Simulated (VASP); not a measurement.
# VPt (P4/mmm) in VASP: notebook

VPt is run at these levels: PBEsol; tasks: single point, relaxation of cell and atoms.

Everything below comes from runs of VASP 6.6.1. Logs are shortened: lines on timing, memory, paths and dates and some standing lists are left out, and cuts for length are marked.

### Step 1. The cell of the first run

It takes space group P4/mmm (No. 123, tetragonal). The conventional cell has a = 2.668 Å, b = 2.668 Å, c = 3.867 Å, α = 90.00°, β = 90.00°, γ = 90.00°. Within 3.5 Å of V (site symmetry 4/mmm) lie 4 V at 2.67 Å and 8 Pt at 2.70 Å. Pt (site symmetry 4/mmm) has 4 Pt at 2.67 Å and 8 V at 2.70 Å within 3.5 Å.

### Step 2. Single point, PBEsol, collinear spin, ferromagnetic start

INCAR

```
SYSTEM = VPt
ALGO = Normal
EDIFF = 1E-6
ENCUT = 520
GGA = PS
ISIF = 2
ISMEAR = -1
ISPIN = 2
LASPH = .TRUE.
LCHARG = .FALSE.
LMAXMIX = 4
LORBIT = 11
LREAL = .FALSE.
LWAVE = .FALSE.
MAGMOM = 1.5 0
NBANDS = 22
NELM = 150
PREC = Accurate
SIGMA = 0.05
```

KPOINTS

```
k-points
0
G
  8 8 5
  0 0 0
```

POSCAR

```
VPt
1.0
    2.6682242175      0.0000000000      0.0000000000
    0.0000000000      2.6682242175      0.0000000000
    0.0000000000      0.0000000000      3.8665279206
V Pt
1 1
Direct
    0.5000000000      0.5000000000      0.5000000000
    0.0000000000      0.0000000000      0.0000000000
```

Potentials or basis: VASP PAW PBE potentials, release 64 (V_sv, Pt).

On the command line:

```bash
$ cat potpaw_PBE.64/V_sv/POTCAR potpaw_PBE.64/Pt/POTCAR > POTCAR
$ mpirun -np 1 vasp_std > vasp.out
```

OUTCAR:

```text
SYSTEM = VPt
   EDIFF = 1E-6
   ENCUT = 520
   GGA = PS
   ISIF = 2
   ISMEAR = -1
   ISPIN = 2
   LASPH = .TRUE.
   LORBIT = 11
   LREAL = .FALSE.
   NELM = 150
   PREC = Accurate

 ion  position               nearest neighbor table
   1  0.500  0.500  0.500-   2 2.70   2 2.70   2 2.70   2 2.70   2 2.70   2 2.70   2 2.70   2 2.70

   2  0.000  0.000  0.000-   1 2.70   1 2.70   1 2.70   1 2.70   1 2.70   1 2.70   1 2.70   1 2.70

  LATTYP: Found a simple tetragonal cell.
 ALAT       =     2.6682242175
 C/A-ratio  =     1.4491015767

  Lattice vectors:

 A1 = (   2.6682242175,   0.0000000000,   0.0000000000)
 A2 = (   0.0000000000,   2.6682242175,   0.0000000000)
 A3 = (   0.0000000000,   0.0000000000,   3.8665279206)

Analysis of symmetry for initial positions (statically):
=====================================================================
 Subroutine PRICEL returns:
 Original cell was already a primitive cell.

 Routine SETGRP: Setting up the symmetry group for a
 simple tetragonal supercell.

 Subroutine GETGRP returns: Found 16 space group operations
 (whereof 16 operations were pure point group operations)
 out of a pool of 16 trial point group operations.

The static configuration has the point symmetry D_4h.

Analysis of symmetry for dynamics (positions and initial velocities):
=====================================================================
 Subroutine PRICEL returns:
 Original cell was already a primitive cell.

 Routine SETGRP: Setting up the symmetry group for a
 simple tetragonal supercell.

 Subroutine GETGRP returns: Found 16 space group operations
 (whereof 16 operations were pure point group operations)
 out of a pool of 16 trial point group operations.

The dynamic configuration has the point symmetry D_4h.

Analysis of structural, dynamic, and magnetic symmetry:
=====================================================================
 Subroutine PRICEL returns:
 Original cell was already a primitive cell.

 Routine SETGRP: Setting up the symmetry group for a
 simple tetragonal supercell.

 Subroutine GETGRP returns: Found 16 space group operations
 (whereof 16 operations were pure point group operations)
 out of a pool of 16 trial point group operations.

The overall configuration has the point symmetry D_4h.

 Subroutine INISYM returns: Found 16 space group operations
 (whereof 16 operations are pure point group operations),
 and found     1 'primitive' translations

----------------------------------------------------------------------------------------

                                     Primitive cell

  volume of cell :      27.5274

  direct lattice vectors                    reciprocal lattice vectors
     2.668224218  0.000000000  0.000000000     0.374781097  0.000000000  0.000000000
     0.000000000  2.668224218  0.000000000     0.000000000  0.374781097  0.000000000
     0.000000000  0.000000000  3.866527921     0.000000000  0.000000000  0.258629970

  length of vectors
     2.668224218  2.668224218  3.866527921     0.374781097  0.374781097  0.258629970

  position of ions in fractional coordinates (direct lattice)
     0.500000000  0.500000000  0.500000000
     0.000000000  0.000000000  0.000000000

  ion indices of the primitive-cell ions
   primitive index   ion index
                 1           1
                 2           2

----------------------------------------------------------------------------------------

 KPOINTS: k-points

Automatic generation of k-mesh.
 Grid dimensions read from file:
 generate k-points for:    8    8    5

 Generating k-lattice:

  Cartesian coordinates                     Fractional coordinates (reciprocal lattice)
     0.046847637  0.000000000  0.000000000     0.125000000  0.000000000  0.000000000
     0.000000000  0.046847637  0.000000000     0.000000000  0.125000000  0.000000000
     0.000000000  0.000000000  0.051725994     0.000000000  0.000000000  0.200000000

  Length of vectors
     0.046847637  0.046847637  0.051725994

  Shift w.r.t. Gamma in fractional coordinates (k-lattice)
     0.000000000  0.000000000  0.000000000

 Subroutine IBZKPT returns following result:
 ===========================================

 Found     45 irreducible k-points:

 Following reciprocal coordinates:
            Coordinates               Weight
  0.000000  0.000000  0.000000      1.000000
  0.125000  0.000000  0.000000      4.000000
  0.250000  0.000000  0.000000      4.000000
  0.375000  0.000000  0.000000      4.000000
  0.500000  0.000000  0.000000      2.000000
  0.125000  0.125000  0.000000      4.000000
[... 16 lines left out ...]
  0.375000  0.125000  0.200000     16.000000
  0.500000  0.125000  0.200000      8.000000
 [... further k-points ...]
   k-points           NKPTS =     45   k-points in BZ     NKDIM =     45   number of bands    NBANDS=     22
   number of dos      NEDOS =    301   number of ions     NIONS =      2
   total plane-waves  NPLWV =  12000
   dimension x,y,z NGX =    20 NGY =   20 NGZ =   30
   dimension x,y,z NGXF=    40 NGYF=   40 NGZF=   60
   ions per type =               1   1
   NGX,Y,Z   is equivalent  to a cutoff of  12.46, 12.46, 12.90 a.u.
   NGXF,Y,Z  is equivalent  to a cutoff of  24.92, 24.92, 25.80 a.u.
 SYSTEM =  VPt
   PREC   = accura    normal or accurate (medium, high low for compatibility)
   ISTART =      0    job   : 0-new  1-cont  2-samecut
   ICHARG =      2    charge: 1-file 2-atom 10-const
   ISPIN  =      2    spin polarized calculation?
   LNONCOLLINEAR =      F non collinear calculations
   LSORBIT =      F    spin-orbit coupling
   LASPH  =      T    aspherical Exc in radial PAW
   ENCUT  =  520.0 eV  38.22 Ry    6.18 a.u.   4.96  4.96  7.19*2*pi/ulx,y,z
   NELM   =    150;   NELMIN=  2; NELMDL= -5     # of ELM steps
   EDIFF  = 0.1E-05   stopping-criterion for ELM
   LREAL  =      F    real-space projection
   EDIFFG = 0.1E-04   stopping-criterion for IOM
   NSW    =      0    number of steps for IOM
   IBRION =     -1    ionic relax: 0-MD 1-quasi-New 2-CG
   NFREE  =      0    steps in history (QN), initial steepest desc. (CG)
   ISIF   =      2    stress and relaxation
   ISYM   =      2    0-nonsym 1-usesym 2-fastsym
   POTIM  = 0.5000    time-step for ionic-motion
   TEBEG  =    0.0;   TEEND  =   0.0 temperature during run
   PSTRESS=    0.0 pullay stress
   NELECT =      23.0000    total number of electrons
   NUPDOWN=      -1.0000    fix difference up-down
   EMIN   =  10.00;   EMAX   =-10.00  energy-range for DOS
   EFERMI =   0.00;   METHOD = LEGACY
   ISMEAR =    -1;   SIGMA  =   0.05  broadening in eV -4-tet -1-fermi 0-gaus
   EFERMI_NEDOS =   21; number of points for ismear=-14 and -15
   IALGO  =     38    algorithm
   IMIX   =      4    mixing-type and parameters
     AMIX     =   0.40;   BMIX     =  1.00
     AMIX_MAG =   1.60;   BMIX_MAG =  1.00
  volume/ion in A,a.u.               =      13.76        92.88
  Fermi-wavevector in a.u.,A,eV,Ry     =   1.541921  2.913809 32.348137  2.377521
  Thomas-Fermi vector in A             =   2.647799
   LORBIT       =     11    0 simple, 1 ext, 2 COOP (PROOUT), +10 PAW based schemes
   GGA     = PS    functional components
   LHFCALC =     F    Hartree Fock is set to
   AEXX    =    0.0000 exact exchange contribution
   IVDW    =     0    specifies the selected vdW correction
   LEPSILON=     F    determine dielectric tensor
   LRPA    =     F    only Hartree local field effects (RPA)
 spin polarized calculation
  energy-cutoff  :      520.00
  volume of cell :       27.53
 maximum number of plane-waves:       754
 NGX is ok and might be reduce to    20
   NGX =  9   NGY =  9   NGZ = 15

 number of electron      22.9999998 magnetization      -0.0019024

 number of electron      22.9999998 magnetization       0.0005022

 Free energy of the ion-electron system (eV)
  ---------------------------------------------------
  ext. energy  EPLUGINS =         0.00000000
  ---------------------------------------------------
  free energy    TOTEN  =       -17.79298246 eV

  energy without entropy =      -17.78750680  energy(sigma->0) =      -17.79024463

 E-fermi :  11.5293     XC(G=0): -13.5768

 val. band max:       11.4941356608   @ k =   0.2500   0.2500   0.0000
 cond. band min:      11.6046566369   @ k =   0.0000   0.0000   0.0000
 fundamental gap:      0.1105209761
 Fermi energy:        11.5292564167

 spin component 1

 k-point     1 :       0.0000    0.0000    0.0000
  band No.  band energies     occupation
      1     -52.7064      1.00000
      2     -26.7965      1.00000
      3     -26.3161      1.00000
      4     -26.3161      1.00000
      5       1.7896      1.00000
      6       4.7083      1.00000
[... 14 lines left out ...]
     21      32.0672      0.00000
     22      32.7826      0.00000

 k-point     2 :       0.1250    0.0000    0.0000
  band No.  band energies     occupation
      1     -52.6971      1.00000
      2     -26.7898      1.00000
      3     -26.3904      1.00000
      4     -26.3100      1.00000
      5       2.2356      1.00000
      6       4.9475      1.00000
[... 14 lines left out ...]
     21      30.4519      0.00000
     22      32.0733      0.00000

 k-point     3 :       0.2500    0.0000    0.0000
  band No.  band energies     occupation
      1     -52.6745      1.00000
      2     -26.7737      1.00000
      3     -26.5672      1.00000
      4     -26.2952      1.00000
      5       3.3507      1.00000
      6       5.4724      1.00000
[... 14 lines left out ...]
     21      28.6220      0.00000
     22      31.9195      0.00000
[... 476 lines left out ...]
 k-point    23 :       0.3750    0.1250    0.2000
  band No.  band energies     occupation
      1     -52.6429      1.00000
      2     -26.7510      1.00000
      3     -26.7281      1.00000
      4     -26.3503      1.00000
      5       4.9436      1.00000
      6       5.8779      1.00000
[... 14 lines left out ...]
     21      28.4182      0.00000
     22      30.6212      0.00000

 k-point    24 :       0.5000    0.1250    0.2000
  band No.  band energies     occupation
      1     -52.6337      1.00000
      2     -26.7982      1.00000
      3     -26.7428      1.00000
      4     -26.3434      1.00000
      5       5.3681      1.00000
      6       5.5348      1.00000
[... 14 lines left out ...]
     21      28.4059      0.00000
     22      28.7657      0.00000

 [... further k-points ...]

 spin component 2

 k-point     1 :       0.0000    0.0000    0.0000
  band No.  band energies     occupation
      1     -52.7055      1.00000
      2     -26.7956      1.00000
      3     -26.3153      1.00000
      4     -26.3153      1.00000
      5       1.7896      1.00000
      6       4.7082      1.00000
[... 14 lines left out ...]
     21      32.0673      0.00000
     22      32.7827      0.00000

 k-point     2 :       0.1250    0.0000    0.0000
  band No.  band energies     occupation
      1     -52.6962      1.00000
      2     -26.7889      1.00000
      3     -26.3896      1.00000
      4     -26.3092      1.00000
      5       2.2357      1.00000
      6       4.9474      1.00000
[... 14 lines left out ...]
     21      30.4521      0.00000
     22      32.0735      0.00000

 k-point     3 :       0.2500    0.0000    0.0000
  band No.  band energies     occupation
      1     -52.6736      1.00000
      2     -26.7728      1.00000
      3     -26.5664      1.00000
      4     -26.2944      1.00000
      5       3.3507      1.00000
      6       5.4724      1.00000
[... 14 lines left out ...]
     21      28.6224      0.00000
     22      31.9197      0.00000
[... 476 lines left out ...]
 k-point    23 :       0.3750    0.1250    0.2000
  band No.  band energies     occupation
      1     -52.6420      1.00000
      2     -26.7501      1.00000
      3     -26.7274      1.00000
      4     -26.3495      1.00000
      5       4.9436      1.00000
      6       5.8779      1.00000
[... 14 lines left out ...]
     21      28.4185      0.00000
     22      30.6213      0.00000

 k-point    24 :       0.5000    0.1250    0.2000
  band No.  band energies     occupation
      1     -52.6328      1.00000
      2     -26.7974      1.00000
      3     -26.7419      1.00000
      4     -26.3427      1.00000
      5       5.3680      1.00000
      6       5.5348      1.00000
[... 14 lines left out ...]
     21      28.4064      0.00000
     22      28.7656      0.00000

 [... further k-points ...]
[... 5 lines left out ...]
  --------------------------------------------------------------------------------------
  -------------------------------------------------------------------------------------
  Total       -0.0380192     -0.0380192     -0.0154188      0.0000000     -0.0000000     -0.0000000
  in kB       -2.2128283     -2.2128283     -0.8974208      0.0000000     -0.0000000     -0.0000000
  external PRESSURE =      -1.7743591 kB  Pullay stress =       0.0000000 kB

 VOLUME and BASIS-vectors are now :
 -----------------------------------------------------------------------------
  energy-cutoff  :      520.00
  volume of cell :       27.53
      direct lattice vectors                 reciprocal lattice vectors
     2.668224218  0.000000000  0.000000000     0.374781097  0.000000000  0.000000000
     0.000000000  2.668224218  0.000000000     0.000000000  0.374781097  0.000000000
     0.000000000  0.000000000  3.866527921     0.000000000  0.000000000  0.258629970

 POSITION                                       TOTAL-FORCE (eV/Angst)
 -----------------------------------------------------------------------------------
      1.33411      1.33411      1.93326         0.000000      0.000000      0.000000
      0.00000      0.00000      0.00000         0.000000      0.000000      0.000000
 -----------------------------------------------------------------------------------
    total drift:                               -0.000000      0.000000      0.000000

  FREE ENERGIE OF THE ION-ELECTRON SYSTEM (eV)
  ---------------------------------------------------
  free  energy   TOTEN  =       -17.7929824599 eV

  energy  without entropy=      -17.7875068044  energy(sigma->0) =      -17.79024463

 total charge

# of ion       s       p       d       tot
------------------------------------------
    1        2.293   6.222   3.031  11.546
    2        0.775   0.828   7.989   9.591
--------------------------------------------------
tot          3.068   7.049  11.019  21.137

 magnetization (x)

# of ion       s       p       d       tot
------------------------------------------
    1        0.000   0.000   0.000   0.000
    2       -0.000  -0.000  -0.000  -0.000
--------------------------------------------------
tot         -0.000   0.000   0.000   0.000
```

Wall time 56 s (1 thread of Intel Xeon Platinum 8375C at 2.90GHz (Ice Lake), shared host); peak memory 0.16 GiB.

Results:

```
Free energy                                           : -17.7930 eV
Pressure                                              : -0.2 GPa
Net moment                                            : 0.00 μB per cell
Valence electrons inside the program's atomic spheres : V 11.55; Pt 9.59
```

Caveat: the PAW data sets were made with another functional, which shifts forces and pressure a little; spin-orbit coupling is left out, which moves the levels of the heavy elements.

### Step 3. Relaxation of cell and atoms, PBEsol, collinear spin, ferromagnetic start

This run uses another cell than the first one, of 14.08 Å³/atom, 1.023 times its volume.

INCAR

```
SYSTEM = VPt
  PREC = Accurate
  ENCUT = 600
  EDIFF = 1E-6
  ISMEAR = -1
  SIGMA = 0.05
  LREAL = .FALSE.
  LASPH = .TRUE.
  NELM = 150
  ALGO = Normal
  ISIF = 3
  LWAVE = .FALSE.
  LCHARG = .FALSE.
  ISPIN = 2
  MAGMOM = 1.5 0
  LORBIT = 11
  LMAXMIX = 4
  GGA = PS
  IBRION = 2
  NSW = 60
  EDIFFG = -0.02
```

KPOINTS

```
Automatic mesh
0
G
  8 8 5
  0 0 0
```

POSCAR

```
VPt
1.0
    2.6940768400      0.0000000000      0.0000000000
    0.0000000000      2.6940768400      0.0000000000
    0.0000000000      0.0000000000      3.8800000000
V Pt
1 1
Direct
    0.5000000000      0.5000000000      0.5000000000
    0.0000000000      0.0000000000      0.0000000000
```

Potentials or basis: VASP PAW PBE potentials, release 64 (V_sv, Pt).

On the command line:

```bash
$ cat potpaw_PBE.64/V_sv/POTCAR potpaw_PBE.64/Pt/POTCAR > POTCAR
$ mpirun -np 1 vasp_std > vasp.out
```

It took 3.4 min on 1 thread of Intel Xeon Platinum 8375C at 2.90GHz (Ice Lake), shared host; peak memory 0.2 GiB.

It converged, with:

```
Free energy                                           : -17.7932 eV
Relaxed volume                                        : 13.75 Å³/atom
Relaxed cell                                          : a = 2.667 Å, b = 2.667 Å, c = 3.866 Å, α = 90.00°, β = 90.00°, γ = 90.00°
Space group after relaxing (to 0.05 Å)                : P4/mmm (No. 123)
Energy gained by relaxing                             : 6.7 meV/atom
Ionic steps                                           : 7
Pressure after relaxing                               : 0.2 GPa
Net moment                                            : 0.00 μB per cell
Valence electrons inside the program's atomic spheres : V 11.55; Pt 9.59
```

Step by step:
```csv
step,energy change (eV),largest force (eV/Å),pressure (GPa),volume (Å³)
1,0.0000,0.0000,-6.03,28.16
2,0.0606,0.0000,17.02,26.05
3,-0.0131,0.0000,0.00,27.51
4,-0.0131,0.0000,0.09,27.50
5,-0.0131,0.0000,0.22,27.49
6,-0.0133,0.0000,0.14,27.50
7,-0.0133,0.0000,0.16,27.50
```

Final structure:
```cif
data_structure
_symmetry_space_group_name_H-M 'P 1'
_symmetry_Int_Tables_number 1
_cell_length_a 2.6670
_cell_length_b 2.6670
_cell_length_c 3.8661
_cell_angle_alpha 90.000
_cell_angle_beta 90.000
_cell_angle_gamma 90.000
_cell_volume 27.50
loop_
_atom_site_label
_atom_site_type_symbol
_atom_site_fract_x
_atom_site_fract_y
_atom_site_fract_z
_atom_site_occupancy
V1 V 0.50000 0.50000 0.50000 1
Pt1 Pt 0.00000 0.00000 0.00000 1
```

Levels at points of the mesh, in eV from the Fermi level:
Spin up:
```tsv
k point	band 10	band 11	band 12	band 13	band 14	band 15
(0.00, 0.00, 0.00)	-1.28	-1.27	0.07	1.88	2.22	2.22
(0.50, 0.00, 0.00)	-2.10	-1.87	-1.35	0.65	1.27	2.17
(0.50, 0.50, 0.00)	0.90	2.00	2.00	2.09	2.39	2.39
```
Spin down:
| k point | band 10 | band 11 | band 12 | band 13 | band 14 | band 15 |
| --- | --- | --- | --- | --- | --- | --- |
| (0.00, 0.00, 0.00) | -1.28 | -1.27 | 0.07 | 1.88 | 2.22 | 2.22 |
| (0.50, 0.00, 0.00) | -2.10 | -1.87 | -1.35 | 0.65 | 1.27 | 2.17 |
| (0.50, 0.50, 0.00) | 0.90 | 2.00 | 2.00 | 2.09 | 2.39 | 2.39 |

Caveat: the PAW data sets were made with another functional, which shifts forces and pressure a little; spin-orbit coupling is left out, which moves the levels of the heavy elements.
